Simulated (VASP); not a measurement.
# CaCoSi (P4/nmm) in VASP: single point with PBEsol

Aim: the single point of CaCoSi with PBEsol.

All numbers are computed with VASP 6.6.1; they aren't measurements. Logs are shortened: lines on timing, memory, paths and dates and some standing lists are left out, and cuts for length are marked.

## Step 1: The cell of the first run

It takes space group P4/nmm (No. 129, tetragonal). The conventional cell has a = 3.879 Å, b = 3.879 Å, c = 7.583 Å, α = 90.00°, β = 90.00°, γ = 90.00°. Ca (site symmetry 4mm) has 6 Si at 3.00 to 4.04 Å and 4 Co at 3.07 Å and 8 Ca at 3.88 to 3.94 Å within 4.1 Å. Within 3.1 Å of Co (site symmetry -4m2) lie 4 Si at 2.26 Å and 4 Co at 2.74 Å and 4 Ca at 3.07 Å. Within 3.1 Å of Si (site symmetry 4mm) lie 4 Co at 2.26 Å and 4 Ca at 3.00 Å.

## Step 2: Single point, PBEsol

The input, INCAR:

```
SYSTEM = CaCoSi
PREC     = Accurate       ! precision mode
ENCUT    = 520            ! plane-wave cutoff, eV
EDIFF    = 1E-7           ! SCF threshold, eV
ISMEAR   = -1             ! smearing method
SIGMA    = 0.05           ! smearing width, eV
LREAL    = .FALSE.        ! projectors in reciprocal space
LASPH    = .TRUE.         ! aspherical terms in the spheres
NELM     = 100            ! most SCF steps
ALGO     = Fast           ! electronic algorithm
ISIF     = 2              ! what is computed and relaxed
LWAVE    = .FALSE.        ! write WAVECAR
LCHARG   = .TRUE.         ! write CHGCAR
GGA      = PS             ! functional
LELF     = .TRUE.         ! ELF
LVHAR    = .TRUE.       
NBANDS   = 32             ! bands
```

The input, KPOINTS:

```
regular mesh
0
G
  9 9 5
  0 0 0
```

The input, POSCAR:

```
CaCoSi
1.0
    3.8790111000      0.0000000000      0.0000000000
    0.0000000000      3.8790111000      0.0000000000
    0.0000000000      0.0000000000      7.5832472000
Ca Co Si
2 2 2
Direct
    0.0000000000      0.5000000000      0.3137567100
    0.5000000000      0.0000000000      0.6862432900
    0.0000000000      0.0000000000      0.0000000000
    0.5000000000      0.5000000000      0.0000000000
    0.0000000000      0.5000000000      0.8466050600
    0.5000000000      0.0000000000      0.1533949400
```

Potentials or basis: VASP PAW PBE potentials, release 64 (Ca_sv, Co, Si).

Command:

```bash
$ cat potpaw_PBE.64/Ca_sv/POTCAR potpaw_PBE.64/Co/POTCAR potpaw_PBE.64/Si/POTCAR > POTCAR
$ mpirun -np 1 vasp_std > vasp.out
```

OUTCAR:

```text
SYSTEM = CaCoSi
   PREC = Accurate
   ENCUT = 520
   EDIFF = 1E-7
   ISMEAR = -1
   LREAL = .FALSE.
   LASPH = .TRUE.
   NELM = 100
   ISIF = 2
   GGA = PS

 ion  position               nearest neighbor table
   1  0.000  0.500  0.314-   6 3.00   6 3.00   6 3.00   6 3.00   4 3.07   4 3.07   3 3.07   3 3.07

   2  0.500  0.000  0.686-   5 3.00   5 3.00   5 3.00   5 3.00   4 3.07   3 3.07   3 3.07   4 3.07

   3  0.000  0.000  0.000-   5 2.26   6 2.26   5 2.26   6 2.26   4 2.74   4 2.74   4 2.74   4 2.74
                             2 3.07   1 3.07   2 3.07   1 3.07
   4  0.500  0.500  0.000-   5 2.26   6 2.26   6 2.26   5 2.26   3 2.74   3 2.74   3 2.74   3 2.74
                             1 3.07   2 3.07   2 3.07   1 3.07
   5  0.000  0.500  0.847-   3 2.26   4 2.26   3 2.26   4 2.26   2 3.00   2 3.00   2 3.00   2 3.00

   6  0.500  0.000  0.153-   3 2.26   4 2.26   4 2.26   3 2.26   1 3.00   1 3.00   1 3.00   1 3.00

  LATTYP: Found a simple tetragonal cell.
 ALAT       =     3.8790111000
 C/A-ratio  =     1.9549434133

  Lattice vectors:

 A1 = (   3.8790111000,   0.0000000000,   0.0000000000)
 A2 = (   0.0000000000,   3.8790111000,   0.0000000000)
 A3 = (   0.0000000000,   0.0000000000,   7.5832472000)

Analysis of symmetry for initial positions (statically):
=====================================================================
 Subroutine PRICEL returns:
 Original cell was already a primitive cell.

 Routine SETGRP: Setting up the symmetry group for a
 simple tetragonal supercell.

 Subroutine GETGRP returns: Found 16 space group operations
 (whereof  8 operations were pure point group operations)
 out of a pool of 16 trial point group operations.

The static configuration has the point symmetry D_2d.
 The point group associated with its full space group is D_4h.

Analysis of symmetry for dynamics (positions and initial velocities):
=====================================================================
 Subroutine PRICEL returns:
 Original cell was already a primitive cell.

 Routine SETGRP: Setting up the symmetry group for a
 simple tetragonal supercell.

 Subroutine GETGRP returns: Found 16 space group operations
 (whereof  8 operations were pure point group operations)
 out of a pool of 16 trial point group operations.

The dynamic configuration has the point symmetry D_2d.
 The point group associated with its full space group is D_4h.

 Subroutine INISYM returns: Found 16 space group operations
 (whereof  8 operations are pure point group operations),
 and found     1 'primitive' translations

----------------------------------------------------------------------------------------

                                     Primitive cell

  volume of cell :     114.1031

  direct lattice vectors                    reciprocal lattice vectors
     3.879011100  0.000000000  0.000000000     0.257797664  0.000000000  0.000000000
     0.000000000  3.879011100  0.000000000     0.000000000  0.257797664  0.000000000
     0.000000000  0.000000000  7.583247200     0.000000000  0.000000000  0.131869630

  length of vectors
     3.879011100  3.879011100  7.583247200     0.257797664  0.257797664  0.131869630

  position of ions in fractional coordinates (direct lattice)
     0.000000000  0.500000000  0.313756710
     0.500000000  0.000000000  0.686243290
     0.000000000  0.000000000  0.000000000
     0.500000000  0.500000000  0.000000000
     0.000000000  0.500000000  0.846605060
     0.500000000  0.000000000  0.153394940

  ion indices of the primitive-cell ions
   primitive index   ion index
                 1           1
                 2           2
                 3           3
                 4           4
                 5           5
                 6           6

----------------------------------------------------------------------------------------

 KPOINTS: regular mesh

Automatic generation of k-mesh.
 Grid dimensions read from file:
 generate k-points for:    9    9    5

 Generating k-lattice:

  Cartesian coordinates                     Fractional coordinates (reciprocal lattice)
     0.028644185  0.000000000  0.000000000     0.111111111  0.000000000  0.000000000
     0.000000000  0.028644185  0.000000000     0.000000000  0.111111111  0.000000000
     0.000000000  0.000000000  0.026373926     0.000000000  0.000000000  0.200000000

  Length of vectors
     0.028644185  0.028644185  0.026373926

  Shift w.r.t. Gamma in fractional coordinates (k-lattice)
     0.000000000  0.000000000  0.000000000

 Subroutine IBZKPT returns following result:
 ===========================================

 Found     45 irreducible k-points:

 Following reciprocal coordinates:
            Coordinates               Weight
  0.000000  0.000000  0.000000      1.000000
  0.111111  0.000000  0.000000      4.000000
  0.222222  0.000000  0.000000      4.000000
  0.333333  0.000000  0.000000      4.000000
  0.444444  0.000000  0.000000      4.000000
  0.111111  0.111111  0.000000      4.000000
[... 16 lines left out ...]
  0.333333  0.111111  0.200000     16.000000
  0.444444  0.111111  0.200000     16.000000
 [... further k-points ...]
   k-points           NKPTS =     45   k-points in BZ     NKDIM =     45   number of bands    NBANDS=     32
   number of dos      NEDOS =    301   number of ions     NIONS =      6
   total plane-waves  NPLWV =  50400
   dimension x,y,z NGX =    30 NGY =   30 NGZ =   56
   dimension x,y,z NGXF=    60 NGYF=   60 NGZF=  112
   ions per type =               2   2   2
   NGX,Y,Z   is equivalent  to a cutoff of  12.86, 12.86, 12.28 a.u.
   NGXF,Y,Z  is equivalent  to a cutoff of  25.71, 25.71, 24.55 a.u.
 SYSTEM =  CaCoSi
   PREC   = accura    normal or accurate (medium, high low for compatibility)
   ISTART =      0    job   : 0-new  1-cont  2-samecut
   ICHARG =      2    charge: 1-file 2-atom 10-const
   ISPIN  =      1    spin polarized calculation?
   LNONCOLLINEAR =      F non collinear calculations
   LSORBIT =      F    spin-orbit coupling
   LASPH  =      T    aspherical Exc in radial PAW
   ENCUT  =  520.0 eV  38.22 Ry    6.18 a.u.   7.21  7.21 14.10*2*pi/ulx,y,z
   NELM   =    100;   NELMIN=  2; NELMDL= -5     # of ELM steps
   EDIFF  = 0.1E-06   stopping-criterion for ELM
   LREAL  =      F    real-space projection
   EDIFFG = 0.1E-05   stopping-criterion for IOM
   NSW    =      0    number of steps for IOM
   IBRION =     -1    ionic relax: 0-MD 1-quasi-New 2-CG
   NFREE  =      0    steps in history (QN), initial steepest desc. (CG)
   ISIF   =      2    stress and relaxation
   ISYM   =      2    0-nonsym 1-usesym 2-fastsym
   POTIM  = 0.5000    time-step for ionic-motion
   TEBEG  =    0.0;   TEEND  =   0.0 temperature during run
   PSTRESS=    0.0 pullay stress
   NELECT =      46.0000    total number of electrons
   NUPDOWN=      -1.0000    fix difference up-down
   EMIN   =  10.00;   EMAX   =-10.00  energy-range for DOS
   EFERMI =   0.00;   METHOD = LEGACY
   ISMEAR =    -1;   SIGMA  =   0.05  broadening in eV -4-tet -1-fermi 0-gaus
   EFERMI_NEDOS =   21; number of points for ismear=-14 and -15
   IALGO  =     68    algorithm
   IMIX   =      4    mixing-type and parameters
     AMIX     =   0.40;   BMIX     =  1.00
     AMIX_MAG =   1.60;   BMIX_MAG =  1.00
  volume/ion in A,a.u.               =      19.02       128.33
  Fermi-wavevector in a.u.,A,eV,Ry     =   1.209377  2.285391 19.899781  1.462593
  Thomas-Fermi vector in A             =   2.344956
   LORBIT       =      0    0 simple, 1 ext, 2 COOP (PROOUT), +10 PAW based schemes
   GGA     = PS    functional components
   LHFCALC =     F    Hartree Fock is set to
   AEXX    =    0.0000 exact exchange contribution
   IVDW    =     0    specifies the selected vdW correction
   LEPSILON=     F    determine dielectric tensor
   LRPA    =     F    only Hartree local field effects (RPA)
 non-spin polarized calculation
 RMM-DIIS sequential band-by-band and
  energy-cutoff  :      520.00
  volume of cell :      114.10
 maximum number of plane-waves:      3088
 NGX is ok and might be reduce to    30
   NGX = 15   NGY = 15   NGZ = 29

 number of electron      46.0000026 magnetization

 Free energy of the ion-electron system (eV)
  ---------------------------------------------------
  ext. energy  EPLUGINS =         0.00000000
  ---------------------------------------------------
  free energy    TOTEN  =       -34.70286152 eV

  energy without entropy =      -34.67698294  energy(sigma->0) =      -34.68992223

 E-fermi :   5.6665     XC(G=0): -10.2075

 val. band max:        5.6287184995   @ k =   0.4444   0.2222   0.4000
 cond. band min:       5.6676195720   @ k =   0.3333   0.2222   0.0000
 fundamental gap:      0.0389010725
 Fermi energy:         5.6665273573

 k-point     1 :       0.0000    0.0000    0.0000
  band No.  band energies     occupation
      1     -34.8857      2.00000
      2     -34.8762      2.00000
      3     -16.0525      2.00000
      4     -15.9948      2.00000
      5     -15.9948      2.00000
      6     -15.9748      2.00000
[... 24 lines left out ...]
     31       9.6657      0.00000
     32       9.8795      0.00000

 k-point     2 :       0.1111    0.0000    0.0000
  band No.  band energies     occupation
      1     -34.8847      2.00000
      2     -34.8758      2.00000
      3     -16.0493      2.00000
      4     -16.0110      2.00000
      5     -15.9929      2.00000
      6     -15.9822      2.00000
[... 24 lines left out ...]
     31       9.3731      0.00000
     32      10.0592      0.00000

 k-point     3 :       0.2222    0.0000    0.0000
  band No.  band energies     occupation
      1     -34.8820      2.00000
      2     -34.8748      2.00000
      3     -16.0449      2.00000
      4     -16.0437      2.00000
      5     -16.0099      2.00000
      6     -15.9876      2.00000
[... 24 lines left out ...]
     31       9.4428      0.00000
     32      10.0357      0.00000

 k-point     4 :       0.3333    0.0000    0.0000
  band No.  band energies     occupation
      1     -34.8787      2.00000
      2     -34.8740      2.00000
      3     -16.0770      2.00000
      4     -16.0665      2.00000
      5     -16.0127      2.00000
      6     -15.9807      2.00000
[... 654 lines left out ...]
     31       9.7841      0.00000
     32       9.9256      0.00000

 k-point    23 :       0.3333    0.1111    0.2000
  band No.  band energies     occupation
      1     -34.8778      2.00000
      2     -34.8734      2.00000
      3     -16.0750      2.00000
      4     -16.0650      2.00000
      5     -16.0094      2.00000
      6     -15.9956      2.00000
[... 24 lines left out ...]
     31       9.8580      0.00000
     32      10.0993      0.00000

 k-point    24 :       0.4444    0.1111    0.2000
  band No.  band energies     occupation
      1     -34.8751      2.00000
      2     -34.8735      2.00000
      3     -16.0941      2.00000
      4     -16.0901      2.00000
      5     -15.9971      2.00000
      6     -15.9904      2.00000
[... 24 lines left out ...]
     31      10.0457      0.00000
     32      10.2252      0.00000

 [... further k-points ...]
[... 5 lines left out ...]
  --------------------------------------------------------------------------------------
  -------------------------------------------------------------------------------------
  Total       -1.2448572     -1.2448572     -0.6649699      0.0000000      0.0000000      0.0000000
  in kB      -17.4796554    -17.4796554     -9.3371712      0.0000000      0.0000000      0.0000000
  external PRESSURE =     -14.7654940 kB  Pullay stress =       0.0000000 kB

 VOLUME and BASIS-vectors are now :
 -----------------------------------------------------------------------------
  energy-cutoff  :      520.00
  volume of cell :      114.10
      direct lattice vectors                 reciprocal lattice vectors
     3.879011100  0.000000000  0.000000000     0.257797664  0.000000000  0.000000000
     0.000000000  3.879011100  0.000000000     0.000000000  0.257797664  0.000000000
     0.000000000  0.000000000  7.583247200     0.000000000  0.000000000  0.131869630

 POSITION                                       TOTAL-FORCE (eV/Angst)
 -----------------------------------------------------------------------------------
      0.00000      1.93951      2.37929         0.000000      0.000000     -0.008998
      1.93951      0.00000      5.20395        -0.000000      0.000000      0.008998
      0.00000      0.00000      0.00000         0.000000      0.000000      0.000000
      1.93951      1.93951      0.00000         0.000000     -0.000000      0.000000
      0.00000      1.93951      6.42002         0.000000      0.000000     -0.082681
      1.93951      0.00000      1.16323        -0.000000      0.000000      0.082681
 -----------------------------------------------------------------------------------
    total drift:                                0.000000      0.000000     -0.000000

  FREE ENERGIE OF THE ION-ELECTRON SYSTEM (eV)
  ---------------------------------------------------
  free  energy   TOTEN  =       -34.7028615237 eV

  energy  without entropy=      -34.6769829424  energy(sigma->0) =      -34.68992223
```

Run time: 9.2 min. Hardware: 1 thread of Intel Xeon Platinum 8488C (Sapphire Rapids), shared host; peak memory 0.31 GiB.

What came out:

```yaml
Free_energy: -34.7029 eV
Pressure: -1.5 GPa
Largest_force: 0.083 eV/Å
Band_gap_on_the_k_mesh: zero (bands 23 and 24 overlap by 1.23 eV)
```

Forces on the atoms (eV/Å):
```
Ca   0.000  0.000 -0.009
Ca   0.000  0.000  0.009
Co   0.000  0.000  0.000
Co   0.000  0.000  0.000
Si   0.000  0.000 -0.083
Si   0.000  0.000  0.083
```

Levels at points of the mesh, in eV from the Fermi level:
| k point | band 19 | band 20 | band 21 | band 22 | band 23 | band 24 | band 25 | band 26 | band 27 | band 28 |
| --- | --- | --- | --- | --- | --- | --- | --- | --- | --- | --- |
| (0.00, 0.00, 0.00) | -1.34 | -0.80 | -0.35 | -0.35 | -0.17 | 0.87 | 1.45 | 1.47 | 1.51 | 3.46 |

Caveat: the PAW data sets were made with another functional, which shifts forces and pressure a little; the run has no spin polarisation. Spin polarisation is off, so any magnetic state and its effect on volume and gap are missing.

The gap in the log of VASP goes by the Fermi energy; the results here count the filled bands.